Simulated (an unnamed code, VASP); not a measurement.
**SiO2: VASP beside the unnamed code**

Wanted: the spread between two codes on one cell, functional and k mesh. The cell is taken from a series of runs on this material, whose earlier steps may have relaxed, scaled, displaced or heated it; both programs get it as it stands.

Program: the unnamed code. Level of theory: plane waves, with VASP 6.6.1 beside it; HSE06. Results are calculated unless marked as measured.

### 1. Set-up

The structure is hexagonal, space group P6_422 (No. 181). The conventional cell has a = 5.061 Å, b = 5.061 Å, c = 5.541 Å, α = 90.00°, β = 90.00°, γ = 120.00°. Nearest to Si lie 4 O at 1.61 Å. Nearest to O lie 2 Si at 1.61 Å. Farther neighbours and most contacts between anions are not listed.

Coordinates:

```cif
data_structure
_symmetry_space_group_name_H-M 'P6_422'
_symmetry_Int_Tables_number 181
_cell_length_a 5.0605
_cell_length_b 5.0605
_cell_length_c 5.5414
_cell_angle_alpha 90.000
_cell_angle_beta 90.000
_cell_angle_gamma 120.000
_cell_volume 122.90
loop_
_atom_site_label
_atom_site_type_symbol
_atom_site_symmetry_multiplicity
_atom_site_Wyckoff_symbol
_atom_site_fract_x
_atom_site_fract_y
_atom_site_fract_z
_atom_site_occupancy
Si1 Si 3 c 0.00000 0.50000 0.33333 1
O1 O 6 j 0.58279 0.79139 0.83333 1
```

### 2. The unnamed code: G0W0 gap, HSE06

The unnamed code runs on its PAW soft_1 files.

Quasiparticle shifts depend on high empty states and on the cores, so they are the hardest test of two PAW sets.

Input file input.yaml:

```yaml
crystal:
  lattice:
    - [5.0605222284, 0.0, 0.0]
    - [-2.5302611142, 4.3825408062, 0.0]
    - [0.0, 0.0, 5.54135331]
  atoms:
    - { symbol: Si, position: [0.0, 0.5, 0.33333333] }
    - { symbol: Si, position: [0.5, 0.5, 0.66666667] }
    - { symbol: Si, position: [0.5, 0.0, 0.0] }
    - { symbol: O, position: [0.58278926, 0.79139463, 0.83333333] }
    - { symbol: O, position: [0.79139463, 0.58278926, 0.5] }
    - { symbol: O, position: [0.79139463, 0.20860537, 0.16666667] }
    - { symbol: O, position: [0.41721074, 0.20860537, 0.83333333] }
    - { symbol: O, position: [0.20860537, 0.41721074, 0.5] }
    - { symbol: O, position: [0.20860537, 0.79139463, 0.16666667] }
kpoints:
  mp_grid: { grid: [6, 6, 2] }
hamiltonian:
  xc: hse06
  pseudopotentials: { kind: paw, paw: { folder: soft_1 } }
scf:
  occupations: { method: fixed }
gw:
  n_empty_bands: 279
  ecut_chi: 100
  qp_bands: [v3, c3]
  qp_kpoints: band_edges
  screening: { model: contour_deformation }
```

On the command line:

```sh
dft run input.yaml --threads 2 --pin off --max-ram 92160MiB --backend cuda --events-out ev --progress --plain --runs-dir out --devices 1 --max-vram 13GiB
```

Numbers of over 12 decimals in the logs are rounded to 6 here.

The log of the run:

```text
GPUs: using 1 of 1 available (devices: 1).
Engine: dft, x86_64-unknown-linux-gnu
Pseudopotentials: kind: paw
Pseudopotential: Si, paw, valence charge 4, recommended cutoff 420 eV (normal), soft_1/Si.paw
Pseudopotential: O, paw, valence charge 6, recommended cutoff 420 eV (normal), soft_1/O.paw
Functional definition: HSE06
  parameter a = 0.25
  parameter omega = 0.11/bohr
  exchange = pbe_x - a*pbe_x_sr(omega) + a*exact_x_sr(omega)
  correlation = pbe_c
davidson cushion auto → on  (no smearing: the cushion is to keep the highest requested band from converging to the state above it; pin scf.eigensolver.cushion to override)
device memory: the entry about to start is reckoned to put 1.3 GiB on a device that reports 44.3 GiB free (of which the cap on the GPU budget leaves the run 13.0 GiB)
GPU FFT provider: cuFFT
GPU libraries: cuBLAS 13.8.2, cuFFT 12.4.0, cuSOLVER 12.3.4
Crystal: 9 atoms, lattice volume = 122.896 Å³
Basis set: ecut = 420 eV, 2449 PW (Γ)
Bands: 33, of which v1, the nominal top of the filled ones, is band 24 counted from 1 (23 counted from 0)
Symmetry: 12 space group operations
Space group: P6422 (ITA 181), of the structure as read, at distance tolerance 5.0e-5 Å
k-points: 14 of 72
Non-local potential: Si, projectors of the file, l = 0: 2, l = 1: 2, l = 2: 1
Non-local potential: O, projectors of the file, l = 0: 2, l = 1: 2, l = 2: 1
PAW form: soft (Blöchl's): semilocal exchange-correlation on the pseudo side does not see the compensation charge
PAW frozen core: Si, regenerated for the run's functional, and the local potential with it (the file was generated under x = pbe(κ = 0.804, μ = 0.219515), c = pbe(β = 0.066725))
PAW frozen core: O, regenerated for the run's functional, and the local potential with it (the file was generated under x = pbe(κ = 0.804, μ = 0.219515), c = pbe(β = 0.066725))
PAW one-centre angular grid: Si, 110 points (default); XC on 64 Gauss nodes
PAW one-centre angular grid: O, 110 points (default); XC on 96 Gauss nodes
Initial density: superposition of atomic densities (chi_scale 0.1, normalization cell, long waves kept (reshape's long-wave potential 0.02 eV rms))
Initial wavefunctions: pseudopotential atomic-orbital guess
GPU buffer pool allocated for 51840 grid points (all kernels)
GPU transforms: local potential and band sums: pruned to the plane-wave sphere, on 36×36×40
Functional: x = pbe(κ = 0.804, μ = 0.219515), c = pbe(β = 0.066725), warm-up for x = pbe(κ = 0.804, μ = 0.219515) + 0.25 (exact − pbe) at short range (hse, ω = 0.207870 Å⁻¹), c = pbe(β = 0.066725); HSE06 as pw.x's `hse` composes it (authors' and Libxc's form: `xc: wpbeh`)
SCF iter   1: F=—  HF=-5327.489462 eV  |F-HF|=—  |Δ(HF+E_count)|=         —  Δρ=1.32e-1  dr2=1.93e1  ethr=1.00e-1  ⟨swp⟩=5.1  Hψ=1710  notcnv=0
preconditioner: auto → none  [insulator: Δε(μ)=7.305 eV  Ē_g=18.181 eV  n_scr=22 (ndim 8)  ℏωp=23.2 eV  f_vac=0.010]
SCF iter   2: F=—  HF=-5322.721069 eV  |F-HF|=—  |Δ(HF+E_count)|=    4.77e0  Δρ=6.71e-2  dr2=2.34e0  ethr=4.02e-2  ⟨swp⟩=3.4  Hψ=1346  notcnv=0  defer=2
iter 3 solved again at ethr=4.78e-4 eV; its pass at ethr=4.88e-3 eV (dr2=2.29e-1 eV) is discarded
SCF iter   3: F=—  HF=-5322.152411 eV  |F-HF|=—  |Δ(HF+E_count)|=   5.69e-1  Δρ=2.11e-2  dr2=2.32e-1  ethr=4.78e-4  ⟨swp⟩=4.3  Hψ=2330  notcnv=0  defer=5
SCF iter   4: F=—  HF=-5322.182206 eV  |F-HF|=—  |Δ(HF+E_count)|=   2.98e-2  Δρ=2.51e-3  dr2=4.71e-3  ethr=4.78e-4  ⟨swp⟩=3.3  Hψ=1130  notcnv=0
SCF iter   5: F=-5322.181395 eV  HF=-5322.181772 eV  |F-HF|=3.77e-4  |Δ(HF+E_count)|=   4.34e-4  Δρ=7.99e-4  dr2=7.47e-4  ethr=9.82e-6  ⟨swp⟩=4.9  Hψ=1458  notcnv=0  defer=3
SCF 1 stopped early in 5 iterations: F = -5322.181395 eV  dr2 = 7.47e-4
  greatest PAW one-centre occupation: 0.860 electrons in one spin orbital (limit 2), on the O atom at site 8 (counted from 0), in its partial waves of l = 0
device memory: the entry about to start is reckoned to put 1.7 GiB on a device that reports 44.8 GiB free (of which the cap on the GPU budget leaves the run 13.0 GiB)
GPU FFT provider: cuFFT
GPU libraries: cuBLAS 13.8.2, cuFFT 12.4.0, cuSOLVER 12.3.4
Initial density: handed on by an earlier stage of this run
Initial wavefunctions: those handed on with the density
GPU buffer pool allocated for 51840 grid points (all kernels)
GPU transforms: local potential and band sums: pruned to the plane-wave sphere, on 36×36×40
Functional: x = pbe(κ = 0.804, μ = 0.219515) + 0.25 (exact − pbe) at short range (hse, ω = 0.207870 Å⁻¹), c = pbe(β = 0.066725); HSE06 as pw.x's `hse` composes it (authors' and Libxc's form: `xc: wpbeh`)
[...]
k-point 1: bands = [... 20 lower, -0.6812, 0.1884, 0.4958, 0.4958, 9.8945, 9.8945, 10.9031, 12.3383, ... 2 higher]
  k-point 2: bands = [... 20 lower, -0.6067, 0.0675, 0.0981, 0.2247, 8.4009, 11.3754, 11.5423, 11.7675, ... 2 higher]
  k-point 13: bands = [... 20 lower, -0.4367, -0.4274, -0.2000, -0.2000, 11.2829, 11.8420, 11.8420, 12.0934, ... 2 higher]
  guard bands above this table: 3 of the run's 33 bands. The solve was not asked for them (output.publish_guard_bands: true or output.eigenvalues: true publishes all)
--- G₀W₀: contour deformation, 5 samples at zero and on the imaginary axis and 1 off it, 72 q-points, 279 empty bands' worth ---
  eigenvalues of the whole cell's RPA ε∞ on this k-mesh (on a slab, of 1 + 4πα/V) = 2.0302, 2.0302, 2.0427; static W/v taken at q = 0 is 0.489554
  bands read: the sum over 303 bands ends inside a degenerate multiplet in 1 slot, whose members it reads at an even weight; the widest, k=0: bands 303 to 304 (counted from 1) at 1/2 each
  gw.qp_kpoints: band_edges: 14 of 14 stored k-points solved, in 1 pass; an edge of the gap read off the rows below is read off those points alone
    ik  band        ε_KS         Σx   Σc(E_QP)       V_xc       Z   E_QP_lin       E_QP  E_QP is
     0    22      0.0332   -26.1638     3.7224   -21.5421  0.8379    -0.8709    -0.8662  root
     0    23      0.0332   -26.1638     3.7224   -21.5421  0.8379    -0.8709    -0.8662  root
     0    24      0.3073   -26.7610     3.7553   -22.1774  0.8377    -0.5248    -0.5209  root
     0    25      8.0085    -6.2574    -2.9696   -10.1073  0.8941     8.8917     8.8889  root
     0    26     11.4250    -6.3774    -3.2527   -10.8442  0.8828    12.6455    12.6391  root
     0    27     11.4250    -6.3774    -3.2527   -10.8442  0.8828    12.6455    12.6391  root
     1    22      0.1884   -26.8235     3.7941   -22.1803  0.8368    -0.6648    -0.6606  root
     1    23      0.4958   -26.9135     3.7718   -22.3263  0.8376    -0.3233    -0.3196  root
     1    24      0.4958   -26.9135     3.7718   -22.3263  0.8376    -0.3233    -0.3196  root
     1    25      9.8945    -6.9415    -2.9809   -10.9787  0.8867    10.9551    10.9507  root
     1    26      9.8945    -6.9415    -2.9809   -10.9787  0.8867    10.9551    10.9507  root
     1    27     10.9031    -4.7884    -3.3301    -9.1823  0.8903    11.9716    11.9669  root
     2    22      0.0675   -26.4453     3.7486   -21.8242  0.8375    -0.8094    -0.8050  root
     2    23      0.0981   -26.4018     3.7550   -21.7655  0.8374    -0.7877    -0.7832  root
     2    24      0.2247   -26.5533     3.7501   -21.9464  0.8376    -0.6362    -0.6320  root
     2    25      8.4009    -6.4421    -2.9615   -10.3223  0.8924     9.3228     9.3197  root
     2    26     11.3754    -6.3109    -3.4210   -10.9789  0.8835    12.6290    12.6223  root
     2    27     11.5423    -6.2303    -3.4045   -10.8723  0.8832    12.7866    12.7799  root
     3    22      0.0855   -26.6918     3.7867   -22.0399  0.8368    -0.7840    -0.7796  root
     3    23      0.3652   -26.8022     3.7688   -22.2021  0.8375    -0.4700    -0.4661  root
     3    24      0.4124   -26.8225     3.7710   -22.2232  0.8375    -0.4198    -0.4159  root
     3    25     10.1312    -7.1748    -3.0380   -11.3156  0.8852    11.2389    11.2340  root
     3    26     10.1570    -6.8692    -3.0079   -10.9393  0.8863    11.2238    11.2193  root
     3    27     11.1971    -4.8421    -3.3471    -9.2679  0.8893    12.2806    12.2758  root
[...]
12    26     10.9178    -6.5502    -3.0752   -10.7188  0.8844    12.0163    12.0112  root
    12    27     11.5129    -7.3436    -3.1154   -11.6895  0.8799    12.7502    12.7434  root
    13    22     -0.4274   -26.1411     3.8076   -21.3915  0.8354    -1.3748    -1.3694  root
    13    23     -0.2000   -26.3021     3.7808   -21.6138  0.8363    -1.1124    -1.1075  root
    13    24     -0.2000   -26.3021     3.7808   -21.6138  0.8363    -1.1124    -1.1075  root
    13    25     11.2829   -10.5024    -3.8329   -16.0358  0.8712    12.9968    12.9834  root
    13    26     11.8420    -4.9701    -3.0339    -8.9340  0.8888    12.7758    12.7720  root
    13    27     11.8420    -4.9701    -3.0339    -8.9340  0.8888    12.7758    12.7720  root
```

Elapsed: 50 s, on 1 × NVIDIA H100 80GB HBM3 (shared by up to 6 runs) with 2 threads of AMD EPYC 7R13 (Zen 3), shared host; peak memory 1.9 GiB.

Reading the cycles: dr2 is the Hartree energy of the density residual (eV), the measure of convergence; HF is the Harris–Foulkes estimate of the energy, which meets the free energy F at convergence.

(Part 1 of 2 ends here.)

[Lines on the potential files, build, host, timing and source positions are cut from VASP's logs without a mark.]

[Logs are printed without paths, hosts, clocks, repeated set-up lines and the standing remarks that a program may print on its own settings, such as how far it seeks lower states.]

[Hosts, paths, dates, database ids (printed as entryN), source tags and the programs' standing remarks are cut or masked in the printed files.]

[VASP runs that did not converge can be left out without a line of their own.]
